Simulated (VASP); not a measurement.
# Ca8H7Br8 (a cell with a defect) in VASP: a series of runs

One crystal, Ca8H7Br8 (a cell with a defect), is run at these levels: PBE; tasks: single point.

All numbers are computed with VASP 6.6.1; they aren't measurements. Logs are shortened: lines on timing, memory, paths and dates and some standing lists are left out, and cuts for length are marked.

### Step 1. The crystal as given

The cell holds a defect, 23 atoms: a = 7.793 Å, b = 7.793 Å, c = 7.990 Å, α = 90.00°, β = 90.00°, γ = 90.00°.

### Step 2. Single point, PBE

File INCAR:

```
SYSTEM = Ca8H7Br8
  PREC = Accurate
  ENCUT = 520
  EDIFF = 1E-6
  ISMEAR = -1
  SIGMA = 0.05
  LREAL = Auto
  LASPH = .TRUE.
  NELM = 60
  ALGO = Fast
  ISIF = 2
  LWAVE = .FALSE.
  LCHARG = .FALSE.
  GGA = PE
  NBANDS = 88
```

File KPOINTS:

```
Automatic mesh
0
G
  2 2 2
  0 0 0
```

File POSCAR:

```
Ca8H7Br8
1.0
    7.7928500000      0.0000000000      0.0000000000
    0.0000000000      7.7928500000      0.0000000000
    0.0000000000      0.0000000000      7.9897920000
Ca H Br
8 7 8
Direct
    0.0049074472      0.2516080766      0.1623345138
    0.2571113264      0.0078965975      0.8105592736
   -0.0072488242      0.7435504341      0.1890070480
    0.2449329834      0.4998945187      0.8371709802
    0.4982449296      0.2491219515      0.1504997877
    0.7490293025     -0.0042329828      0.8372207937
    0.5007649320      0.7557466139      0.1624287591
    0.7515353176      0.5024184990      0.8491122172
    0.1249491521     -0.1242142477     -0.0001654611
    0.2469966700      0.2480185041     -0.0056637269
    0.0028753280      0.5035237429      0.0053167842
    0.4971295482     -0.0022142092     -0.0057258061
    0.7561904823      0.2444583176     -0.0002057626
    0.4935632022      0.5071134437     -0.0002045110
    0.7526476193      0.7536888301      0.0052600869
   -0.0040541009      0.2503195878      0.6771023576
    0.2568030951      0.0076497045      0.3380017903
   -0.0069422612      0.7438926708      0.6616501406
    0.2538632208      0.5011771047      0.3226154073
    0.5077811070      0.2586374690      0.6778345419
    0.7503761782      0.0047193260      0.3225162808
    0.4995164799      0.7467886588      0.6769540434
    0.7420381504      0.4928839898      0.3217478002
```

Potentials or basis: VASP PAW PBE potentials, release 64 (Ca_sv, H, Br).

Started as:

```bash
cat potpaw_PBE.64/Ca_sv/POTCAR potpaw_PBE.64/H/POTCAR potpaw_PBE.64/Br/POTCAR > POTCAR
mpirun -np 1 vasp_std > vasp.out
```

OUTCAR:

```text
SYSTEM = Ca8H7Br8
   PREC = Accurate
   ENCUT = 520
   EDIFF = 1E-6
   ISMEAR = -1
   LREAL = Auto
   LASPH = .TRUE.
   NELM = 60
   ISIF = 2
   GGA = PE

 ion  position               nearest neighbor table
   1  0.005  0.252  0.162-
   2  0.257  0.008  0.811-  20 2.96  16 2.97  22 2.97
   3  0.993  0.744  0.189-  23 2.96  19 2.97  21 2.97
   4  0.245  0.500  0.837-
   5  0.498  0.249  0.150-
   6  0.749  0.996  0.837-
   7  0.501  0.756  0.162-
   8  0.752  0.502  0.849-
   9  0.125  0.876  1.000-
  10  0.247  0.248  0.994-
  11  0.003  0.504  0.005-
  12  0.497  0.998  0.994-
  13  0.756  0.244  1.000-
  14  0.494  0.507  1.000-
  15  0.753  0.754  0.005-
  16  0.996  0.250  0.677-   2 2.97
  17  0.257  0.008  0.338-
  18  0.993  0.744  0.662-
  19  0.254  0.501  0.323-   3 2.97
  20  0.508  0.259  0.678-   2 2.96
  21  0.750  0.005  0.323-   3 2.97
  22  0.500  0.747  0.677-   2 2.97
  23  0.742  0.493  0.322-   3 2.96

  LATTYP: Found a simple tetragonal cell.
 ALAT       =     7.7928500000
 C/A-ratio  =     1.0252721405

  Lattice vectors:

 A1 = (   7.7928500000,   0.0000000000,   0.0000000000)
 A2 = (   0.0000000000,   7.7928500000,   0.0000000000)
 A3 = (   0.0000000000,   0.0000000000,   7.9897920000)

Analysis of symmetry for initial positions (statically):
=====================================================================
 Subroutine PRICEL returns:
 Original cell was already a primitive cell.

 Routine SETGRP: Setting up the symmetry group for a
 simple tetragonal supercell.

 Subroutine GETGRP returns: Found  1 space group operations
 (whereof  1 operations were pure point group operations)
 out of a pool of 16 trial point group operations.

The static configuration has the point symmetry C_1 .

Analysis of symmetry for dynamics (positions and initial velocities):
=====================================================================
 Subroutine PRICEL returns:
 Original cell was already a primitive cell.

 Routine SETGRP: Setting up the symmetry group for a
 simple tetragonal supercell.

 Subroutine GETGRP returns: Found  1 space group operations
[... 126 lines left out ...]
   ENCUT  =  520.0 eV  38.22 Ry    6.18 a.u.  14.49 14.49 14.86*2*pi/ulx,y,z
   NELM   =     60;   NELMIN=  2; NELMDL= -5     # of ELM steps
   EDIFF  = 0.1E-05   stopping-criterion for ELM
   LREAL  =      T    real-space projection
   EDIFFG = 0.1E-04   stopping-criterion for IOM
   NSW    =      0    number of steps for IOM
   IBRION =     -1    ionic relax: 0-MD 1-quasi-New 2-CG
   NFREE  =      0    steps in history (QN), initial steepest desc. (CG)
   ISIF   =      2    stress and relaxation
   ISYM   =      2    0-nonsym 1-usesym 2-fastsym
   POTIM  = 0.5000    time-step for ionic-motion
   TEBEG  =    0.0;   TEEND  =   0.0 temperature during run
   PSTRESS=    0.0 pullay stress
   NELECT =     143.0000    total number of electrons
   NUPDOWN=      -1.0000    fix difference up-down
   EMIN   =  10.00;   EMAX   =-10.00  energy-range for DOS
   EFERMI =   0.00;   METHOD = LEGACY
   ISMEAR =    -1;   SIGMA  =   0.05  broadening in eV -4-tet -1-fermi 0-gaus
   EFERMI_NEDOS =   21; number of points for ismear=-14 and -15
   IALGO  =     68    algorithm
   IMIX   =      4    mixing-type and parameters
     AMIX     =   0.40;   BMIX     =  1.00
     AMIX_MAG =   1.60;   BMIX_MAG =  1.00
  volume/ion in A,a.u.               =      21.10       142.36
  Fermi-wavevector in a.u.,A,eV,Ry     =   1.089459  2.058779 16.149033  1.186920
  Thomas-Fermi vector in A             =   2.225662
   LORBIT       =      0    0 simple, 1 ext, 2 COOP (PROOUT), +10 PAW based schemes
   GGA     = PE    functional components
   LHFCALC =     F    Hartree Fock is set to
   AEXX    =    0.0000 exact exchange contribution
   IVDW    =     0    specifies the selected vdW correction
   LEPSILON=     F    determine dielectric tensor
   LRPA    =     F    only Hartree local field effects (RPA)
 non-spin polarized calculation
 RMM-DIIS sequential band-by-band and
  energy-cutoff  :      520.00
  volume of cell :      485.21
 maximum number of plane-waves:     13096
 NGX is ok and might be reduce to    60
   NGX = 29   NGY = 29   NGZ = 29

 number of electron     143.0000017 magnetization

 Free energy of the ion-electron system (eV)
  ---------------------------------------------------
  ext. energy  EPLUGINS =         0.00000000
  ---------------------------------------------------
  free energy    TOTEN  =       -81.99567533 eV

  energy without entropy =      -81.95272308  energy(sigma->0) =      -81.97419920

 E-fermi :   4.3010     XC(G=0):  -8.7479

 val. band max:        4.2888226468   @ k =   0.5000   0.0000   0.0000
 cond. band min:       4.3178035591   @ k =   0.0000   0.5000   0.5000
 fundamental gap:      0.0289809123
 Fermi energy:         4.3009789221

 k-point     1 :       0.0000    0.0000    0.0000
  band No.  band energies     occupation
      1     -38.2953      2.00000
      2     -38.2914      2.00000
      3     -38.2900      2.00000
      4     -38.2870      2.00000
      5     -38.2093      2.00000
      6     -38.2045      2.00000
[... 677 lines left out ...]
     82       6.2242      0.00000
     83       6.2496      0.00000
 [bands above 83 left out]

------------------------ aborting loop because EDIFF is reached ----------------------------------------

  FORCE on cell =-STRESS in cart. coord.  units (eV):
  Direction    XX          YY          ZZ          XY          YZ          ZX
  --------------------------------------------------------------------------------------
  -------------------------------------------------------------------------------------
  Total       -0.3710630     -0.3724253      2.4558456      1.0522861      0.0908233      0.0925331
  in kB       -1.2252653     -1.2297638      8.1093032      3.4746919      0.2999023      0.3055480
  external PRESSURE =       1.8847580 kB  Pullay stress =       0.0000000 kB

 VOLUME and BASIS-vectors are now :
 -----------------------------------------------------------------------------
  energy-cutoff  :      520.00
  volume of cell :      485.21
      direct lattice vectors                 reciprocal lattice vectors
     7.792850000  0.000000000  0.000000000     0.128322757  0.000000000  0.000000000
     0.000000000  7.792850000  0.000000000     0.000000000  0.128322757  0.000000000
     0.000000000  0.000000000  7.989792000     0.000000000  0.000000000  0.125159704

 POSITION                                       TOTAL-FORCE (eV/Angst)
 -----------------------------------------------------------------------------------
      0.03824      1.96074      1.29702         0.008395     -0.021384      0.015745
      2.00363      0.06154      6.47620        -0.001446     -0.000011     -0.029756
      7.73636      5.79438      1.51013         0.001071      0.002188      0.029285
      1.90873      3.89560      6.68882        -0.008077      0.022635     -0.014927
      3.88275      1.94137      1.20246        -0.021971     -0.021665      0.009156
      5.83707      7.75986      6.68922         0.022107     -0.007994     -0.015830
[... 15 lines left out ...]
      3.89266      5.81961      5.40872         0.002355     -0.008509     -0.011336
      5.78259      3.84097      2.57070        -0.008623     -0.013160      0.006218
 -----------------------------------------------------------------------------------
    total drift:                                0.000097     -0.011114      0.006248

  FREE ENERGIE OF THE ION-ELECTRON SYSTEM (eV)
  ---------------------------------------------------
  free  energy   TOTEN  =       -81.9956753262 eV

  energy  without entropy=      -81.9527230801  energy(sigma->0) =      -81.97419920
```

stdout:

```text
POSCAR found type information on POSCAR CaH Br
 POSCAR found :  3 types and      23 ions
 scaLAPACK will be used
 LDA part: xc-table for (Slater+PW92), standard interpolation
 POSCAR, INCAR and KPOINTS ok, starting setup
 FFT: planning ... GRIDC
 FFT: planning ... GRID_SOFT
 FFT: planning ... GRID
 WAVECAR not read
 entering main loop
WARNING in EDDRMM: call to ZHEGV failed, returncode =   6  3     60
WARNING in EDDRMM: call to ZHEGV failed, returncode =   8  4     31
WARNING in EDDRMM: call to ZHEGV failed, returncode =   6  3     20
WARNING in EDDRMM: call to ZHEGV failed, returncode =   6  3     61
WARNING in EDDRMM: call to ZHEGV failed, returncode =   6  3     11
WARNING in EDDRMM: call to ZHEGV failed, returncode =   8  4     31
```

Run time: 11 min. Hardware: 1 thread of Intel Xeon 6975P-C (Granite Rapids), shared host; peak memory 0.6 GiB.

What came out:

* Free energy: -81.9957 eV
* Pressure: 0.2 GPa
* Largest force: 0.033 eV/Å
* Band gap on the k mesh: none (metal or under the smearing width)

Forces in eV/Å, atoms in the order of the input:
```
Ca   0.008 -0.021  0.016
Ca  -0.001  0.000 -0.030
Ca   0.001  0.002  0.029
Ca  -0.008  0.023 -0.015
Ca  -0.022 -0.022  0.009
Ca   0.022 -0.008 -0.016
Ca  -0.022  0.009  0.015
Ca   0.022  0.022 -0.010
H    0.000  0.001  0.000
H    0.000  0.011  0.006
H    0.000 -0.010 -0.008
H    0.011  0.001  0.007
H   -0.001  0.001  0.000
H    0.001 -0.001  0.000
H   -0.011  0.001 -0.006
Br  -0.006 -0.002 -0.011
Br   0.001  0.000  0.013
Br   0.002  0.002 -0.010
Br   0.006 -0.003  0.011
Br   0.006  0.009 -0.003
Br  -0.002  0.008  0.008
Br   0.002 -0.009 -0.011
Br  -0.009 -0.013  0.006
```

Caveat: the k mesh is coarse (spacing up to 0.40 Å⁻¹), so the values aren't converged; an odd number of electrons without spin polarisation forces a metal; a magnetic or distorted state may lie lower.

[end of part 1 of 2]
